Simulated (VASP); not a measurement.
# SrSbO3 (P1) in VASP: a series of runs, part 2 of 3

VASP 6.6.1.

## (4) Single point, r2SCAN

This run uses another cell than the first one, of 15.40 Å³/atom.

File POSCAR:

```
SrSbO3
1.0
    4.2546700000     -0.0085900000      0.0446300000
   -0.0085900000      4.2496000000      0.0464300000
    0.0446300000      0.0464300000      4.2602400000
Sr Sb O
1 1 3
Direct
    0.9933200000      0.0016200000      0.9992200000
    0.4977400000      0.4990800000      0.4973700000
    0.4886300000      0.4952000000      0.0012200000
    0.5056125106      0.0014667268      0.5092271492
    0.9991500000      0.4871800000      0.4972600000
```

File INCAR.step1:

```
SYSTEM = SrSbO3
PREC = Accurate
ENCUT = 520
ISMEAR = 1
SIGMA = 0.1
LREAL = .FALSE.
LASPH = .TRUE.
NELM = 60
NBANDS = 24
GGA = PE
ALGO = Normal
EDIFF = 1E-4
LWAVE = .TRUE.
LCHARG = .FALSE.
```

File INCAR.step2:

```
SYSTEM = SrSbO3
PREC = Accurate
ENCUT = 520
EDIFF = 1E-6
ISMEAR = 1
SIGMA = 0.1
LREAL = .FALSE.
LASPH = .TRUE.
NELM = 60
ALGO = Normal
ISIF = 2
LWAVE = .FALSE.
LCHARG = .TRUE.
METAGGA = R2SCAN
LMIXTAU = .TRUE.
LELF = .TRUE.
LVHAR = .TRUE.
NBANDS = 24
ISTART = 1
```

File KPOINTS:

```
regular mesh
0
G
  4 4 4
  0 0 0
```

Potentials or basis: VASP PAW PBE potentials, release 64 (Sr_sv, Sb, O).

On the command line:

```
$ cat potpaw_PBE.64/Sr_sv/POTCAR potpaw_PBE.64/Sb/POTCAR potpaw_PBE.64/O/POTCAR > POTCAR
$ cp INCAR.step1 INCAR
$ mpirun -np 1 vasp_std > vasp.out
$ cp INCAR.step2 INCAR
$ mpirun -np 1 vasp_std > vasp.out
```

OUTCAR:

```text
SYSTEM = SrSbO3
   PREC = Accurate
   ENCUT = 520
   EDIFF = 1E-6
   ISMEAR = 1
   LREAL = .FALSE.
   LASPH = .TRUE.
   NELM = 60
   ISIF = 2
   METAGGA = R2SCAN
   ISTART = 1

 ion  position               nearest neighbor table
   1  0.993  0.002  0.999-   5 2.94   3 2.97   4 2.97   4 2.97   4 2.99   5 2.99   3 3.01   5 3.01
                             3 3.02   3 3.03   5 3.09   4 3.11   2 3.62   2 3.64   2 3.67   2 3.68
   2  0.498  0.499  0.497-   4 2.11   3 2.12   5 2.12   5 2.13   4 2.14   3 2.15   1 3.62   1 3.64
                             1 3.67   1 3.68   1 3.70   1 3.71   1 3.73   1 3.73
   3  0.489  0.495  0.001-   2 2.12   2 2.15   1 2.97   1 3.01   1 3.02   1 3.03
   4  0.506  0.001  0.509-   2 2.11   2 2.14   1 2.97   1 2.97   1 2.99   1 3.11
   5  0.999  0.487  0.497-   2 2.12   2 2.13   1 2.94   1 2.99   1 3.01   1 3.09

  LATTYP: Found a triclinic cell.
 ALAT       =     5.9519463315
 B/A-ratio  =     0.7140290046
 C/A-ratio  =     0.7148775382
 COS(alpha) =     0.0039252513
 COS(beta)  =     0.0177927301
 COS(gamma) =     0.6984239743

  Lattice vectors:

 A1 = (   0.0532200000,  -4.2031700000,   4.2138100000)
 A2 = (   0.0085900000,  -4.2496000000,  -0.0464300000)
[... 185 lines left out ...]
 cond. band min:       6.4939031722   @ k =   0.2500   0.0000   0.5000
 fundamental gap:      0.6116597586
 Fermi energy:         6.4578730234

 k-point     1 :       0.0000    0.0000    0.0000
  band No.  band energies     occupation
      1     -31.5423      2.00000
      2     -15.4735      2.00000
      3     -13.5313      2.00000
      4     -13.5126      2.00000
      5     -12.8620      2.00000
      6     -12.8550      2.00000
[... 637 lines left out ...]
     23      12.0142      0.00000
     24      12.8328      0.00000

 [... further k-points ...]

------------------------ aborting loop because EDIFF is reached ----------------------------------------

  FORCE on cell =-STRESS in cart. coord.  units (eV):
  Direction    XX          YY          ZZ          XY          YZ          ZX
  --------------------------------------------------------------------------------------
  -------------------------------------------------------------------------------------
  Total       -3.6259098     -3.5798378     -3.7077320      0.1304416     -0.5965234     -0.5935882
  in kB      -75.4364074    -74.4778885    -77.1387047      2.7138137    -12.4105626    -12.3494959
  external PRESSURE =     -75.6843335 kB  Pullay stress =       0.0000000 kB

 VOLUME and BASIS-vectors are now :
 -----------------------------------------------------------------------------
  energy-cutoff  :      520.00
  volume of cell :       77.01
      direct lattice vectors                 reciprocal lattice vectors
     4.254670000 -0.008590000  0.044630000     0.235062757  0.000502112 -0.002467975
    -0.008590000  4.249600000  0.046430000     0.000502112  0.235345361 -0.002570159
     0.044630000  0.046430000  4.260240000    -0.002467975 -0.002570159  0.234782425

 POSITION                                       TOTAL-FORCE (eV/Angst)
 -----------------------------------------------------------------------------------
      4.27083      0.04475      4.30132         0.018674      0.074162     -0.056604
      2.13563      2.13971      2.16430        -0.050486     -0.083851      0.145159
      2.07476      2.10026      0.05000         0.110212      0.063093     -0.013849
      2.17393      0.02553      2.19206        -0.028029     -0.188494     -0.087267
      4.26906      2.08483      2.18566        -0.050371      0.135089      0.012562
 -----------------------------------------------------------------------------------
    total drift:                                0.000412      0.001177     -0.001938

  FREE ENERGIE OF THE ION-ELECTRON SYSTEM (eV)
  ---------------------------------------------------
  free  energy   TOTEN  =       -69.3945474388 eV

  energy  without entropy=      -69.3918821625  energy(sigma->0) =      -69.39365901
```

Wall time 67 s (1 thread of Intel Xeon 6975P-C (Granite Rapids), shared host); peak memory 0.23 GiB.

What came out:

- Free energy: -69.3945 eV
- Pressure: -7.6 GPa
- Largest force: 0.210 eV/Å
- Band gap on the k mesh: zero (an odd number of electrons rules out a gap without spin polarisation)

Forces in eV/Å, atoms in the order of the input:
```
Sr   0.019  0.074 -0.057
Sb  -0.050 -0.084  0.145
O    0.110  0.063 -0.014
O   -0.028 -0.188 -0.087
O   -0.050  0.135  0.013
```

Stress tensor (GPa, compression positive):
```
-7.54  0.27 -1.23
 0.27 -7.45 -1.24
-1.23 -1.24 -7.71
```

Levels at points of the mesh, in eV from the Fermi level:
```csv
k point,band 14,band 15,band 16,band 17,band 18,band 19
"(0.00, 0.00, 0.00)",-4.19,-4.12,-4.06,-4.00,2.31,2.34
"(0.50, 0.00, 0.00)",-4.51,-4.41,-4.24,-0.59,3.36,3.68
"(0.00, 0.50, 0.00)",-4.52,-4.42,-4.23,-0.58,3.37,3.70
"(0.50, 0.50, 0.00)",-4.81,-4.67,-3.36,1.59,3.33,3.44
"(0.00, 0.00, 0.50)",-4.50,-4.35,-4.31,-0.59,3.34,3.66
"(0.50, 0.00, 0.50)",-4.78,-4.67,-3.35,1.59,3.24,3.49
"(0.00, 0.50, 0.50)",-4.79,-4.67,-3.35,1.61,3.24,3.50
"(0.50, 0.50, 0.50)",-3.31,-3.30,-3.29,1.20,1.49,1.67
```

Caveat: the k points lie up to 0.37 Å⁻¹ apart, too coarse for converged energies and pressures of a metal; the PAW data sets were made with another functional, which shifts forces and pressure a little; spin-orbit coupling is left out, which moves the levels of the heavy elements; an odd number of electrons without spin polarisation forces a metal; a magnetic or distorted state may lie lower.

## (5) Single point, r2SCAN

This run uses another cell than the first one, of 15.40 Å³/atom.

Edit POSCAR of step 4 so:

```diff
@@ -11,3 +11,3 @@
     0.4886300000      0.4952000000      0.0012200000
-    0.5056125106      0.0014667268      0.5092271492
+    0.5056074894     -0.0008867268      0.5092528508
     0.9991500000      0.4871800000      0.4972600000
```

File INCAR.step1:

```
  ALGO = Normal
  EDIFF = 1E-4
  ENCUT = 520
  GGA = PE
  ISMEAR = 1
  LASPH = T
  LCHARG = F
  LREAL = F
  LWAVE = T
  NBANDS = 24
  NELM = 60
  PREC = Accurate
  SIGMA = 0.1
```

File INCAR.step2:

```
  ALGO = Normal
  EDIFF = 1E-7
  ENCUT = 520
  ISIF = 2
  ISMEAR = 1
  ISTART = 1
  LASPH = T
  LCHARG = T
  LELF = T
  LMIXTAU = T
  LREAL = F
  LVHAR = T
  LWAVE = F
  METAGGA = R2SCAN
  NBANDS = 24
  NELM = 60
  PREC = Accurate
  SIGMA = 0.1
```

File KPOINTS:

```
k-points
0
Gamma
  4 4 4
```

Potentials or basis: VASP PAW PBE potentials, release 64 (Sr_sv, Sb, O).

On the command line:

```
$ cat potpaw_PBE.64/Sr_sv/POTCAR potpaw_PBE.64/Sb/POTCAR potpaw_PBE.64/O/POTCAR > POTCAR
$ cp INCAR.step1 INCAR
$ mpirun -np 1 vasp_std > vasp.out
$ cp INCAR.step2 INCAR
$ mpirun -np 1 vasp_std > vasp.out
```

OUTCAR:

```text
EDIFF = 1E-7
   ENCUT = 520
   ISIF = 2
   ISMEAR = 1
   ISTART = 1
   LASPH = T
   LREAL = F
   METAGGA = R2SCAN
   NELM = 60
   PREC = Accurate

 ion  position               nearest neighbor table
   1  0.993  0.002  0.999-   5 2.94   3 2.97   4 2.97   4 2.97   4 2.99   5 2.99   3 3.01   5 3.01
                             3 3.02   3 3.03   5 3.09   4 3.11   2 3.62   2 3.64   2 3.67   2 3.68
   2  0.498  0.499  0.497-   3 2.12   5 2.12   4 2.12   4 2.13   5 2.13   3 2.15   1 3.62   1 3.64
                             1 3.67   1 3.68   1 3.70   1 3.71   1 3.73   1 3.73
   3  0.489  0.495  0.001-   2 2.12   2 2.15   1 2.97   1 3.01   1 3.02   1 3.03
   4  0.506  0.999  0.509-   2 2.12   2 2.13   1 2.97   1 2.97   1 2.99   1 3.11
   5  0.999  0.487  0.497-   2 2.12   2 2.13   1 2.94   1 2.99   1 3.01   1 3.09

  LATTYP: Found a triclinic cell.
 ALAT       =     5.9519463315
 B/A-ratio  =     0.7140290046
 C/A-ratio  =     0.7148775382
 COS(alpha) =     0.0039252513
 COS(beta)  =     0.0177927301
 COS(gamma) =     0.6984239743

  Lattice vectors:

 A1 = (   0.0532200000,  -4.2031700000,   4.2138100000)
 A2 = (   0.0085900000,  -4.2496000000,  -0.0464300000)
 A3 = (   4.2546700000,  -0.0085900000,   0.0446300000)

Analysis of symmetry for initial positions (statically):
=====================================================================
 Subroutine PRICEL returns:
 Original cell was already a primitive cell.

 Routine SETGRP: Setting up the symmetry group for a
 triclinic supercell.

 Subroutine GETGRP returns: Found  1 space group operations
 (whereof  1 operations were pure point group operations)
 out of a pool of  2 trial point group operations.

The static configuration has the point symmetry C_1 .

Analysis of symmetry for dynamics (positions and initial velocities):
=====================================================================
[... 135 lines left out ...]
     AMIX     =   0.40;   BMIX     =  1.00
     AMIX_MAG =   1.60;   BMIX_MAG =  1.00
  volume/ion in A,a.u.               =      15.40       103.94
  Fermi-wavevector in a.u.,A,eV,Ry     =   1.234233  2.332363 20.726190  1.523332
  Thomas-Fermi vector in A             =   2.368932
   LORBIT       =      0    0 simple, 1 ext, 2 COOP (PROOUT), +10 PAW based schemes
   METAGGA = R2SCAN    functional components
   LHFCALC =     F    Hartree Fock is set to
   AEXX    =    0.0000 exact exchange contribution
   IVDW    =     0    specifies the selected vdW correction
   LEPSILON=     F    determine dielectric tensor
   LRPA    =     F    only Hartree local field effects (RPA)
 non-spin polarized calculation
 Methfessel and Paxton  Order N= 1 SIGMA  =   0.10
  energy-cutoff  :      520.00
  volume of cell :       77.01
 maximum number of plane-waves:      2091
   NGX = 15   NGY = 15   NGZ = 15

 number of electron      32.9999998 magnetization

 Free energy of the ion-electron system (eV)
  ---------------------------------------------------
  ext. energy  EPLUGINS =         0.00000000
  ---------------------------------------------------
  free energy    TOTEN  =       -69.39611023 eV

  energy without entropy =      -69.39343973  energy(sigma->0) =      -69.39522006

 E-fermi :   6.4598     XC(G=0): -10.6750

 val. band max:        5.8820878316   @ k =  -0.0000   0.5000   0.0000
 cond. band min:       6.4956153828   @ k =   0.2500   0.0000   0.5000
 fundamental gap:      0.6135275512
 Fermi energy:         6.4598312451

 k-point     1 :       0.0000    0.0000    0.0000
  band No.  band energies     occupation
      1     -31.5422      2.00000
      2     -15.4729      2.00000
      3     -13.5320      2.00000
      4     -13.5128      2.00000
      5     -12.8619      2.00000
      6     -12.8550      2.00000
[... 637 lines left out ...]
     23      12.0125      0.00000
     24      12.8322      0.00000

 [... further k-points ...]

------------------------ aborting loop because EDIFF is reached ----------------------------------------

  FORCE on cell =-STRESS in cart. coord.  units (eV):
  Direction    XX          YY          ZZ          XY          YZ          ZX
  --------------------------------------------------------------------------------------
  -------------------------------------------------------------------------------------
  Total       -3.6347314     -3.5850004     -3.7067606      0.1275122     -0.6013434     -0.5938863
  in kB      -75.6199396    -74.5852949    -77.1184945      2.6528696    -12.5108419    -12.3556983
  external PRESSURE =     -75.7745763 kB  Pullay stress =       0.0000000 kB

 VOLUME and BASIS-vectors are now :
 -----------------------------------------------------------------------------
  energy-cutoff  :      520.00
  volume of cell :       77.01
      direct lattice vectors                 reciprocal lattice vectors
     4.254670000 -0.008590000  0.044630000     0.235062757  0.000502112 -0.002467975
    -0.008590000  4.249600000  0.046430000     0.000502112  0.235345361 -0.002570159
     0.044630000  0.046430000  4.260240000    -0.002467975 -0.002570159  0.234782425

 POSITION                                       TOTAL-FORCE (eV/Angst)
 -----------------------------------------------------------------------------------
      4.27083      0.04475      4.30132         0.018695      0.070701     -0.056518
      2.13563      2.13971      2.16430        -0.050370     -0.104300      0.145890
      2.07476      2.10026      0.05000         0.110250      0.043016     -0.010726
      2.16534      4.26513      2.23849        -0.027129     -0.124598     -0.091027
      4.26906      2.08483      2.18566        -0.051447      0.115182      0.012381
 -----------------------------------------------------------------------------------
    total drift:                                0.000423      0.000533     -0.001967

  FREE ENERGIE OF THE ION-ELECTRON SYSTEM (eV)
  ---------------------------------------------------
  free  energy   TOTEN  =       -69.3961102302 eV

  energy  without entropy=      -69.3934397319  energy(sigma->0) =      -69.39522006
```

It took 67 s on 1 thread of Intel Xeon 6975P-C (Granite Rapids), shared host; peak memory 0.23 GiB.

What came out:

```yaml
Free_energy: -69.3961 eV
Pressure: -7.6 GPa
Largest_force: 0.186 eV/Å
Band_gap_on_the_k_mesh: zero (an odd number of electrons rules out a gap without spin polarisation)
```

Forces in eV/Å, atoms in the order of the input:
```
Sr   0.019  0.071 -0.057
Sb  -0.050 -0.104  0.146
O    0.110  0.043 -0.011
O   -0.027 -0.125 -0.091
O   -0.051  0.115  0.012
```

Caveat: the k points lie up to 0.37 Å⁻¹ apart, too coarse for converged energies and pressures of a metal; the PAW data sets were made with another functional, which shifts forces and pressure a little; spin-orbit coupling is left out, which moves the levels of the heavy elements; an odd number of electrons without spin polarisation forces a metal; a magnetic or distorted state may lie lower.

(Continued in part 3 of 3.)

The gap in the log of VASP goes by the Fermi energy; the results here count the filled bands.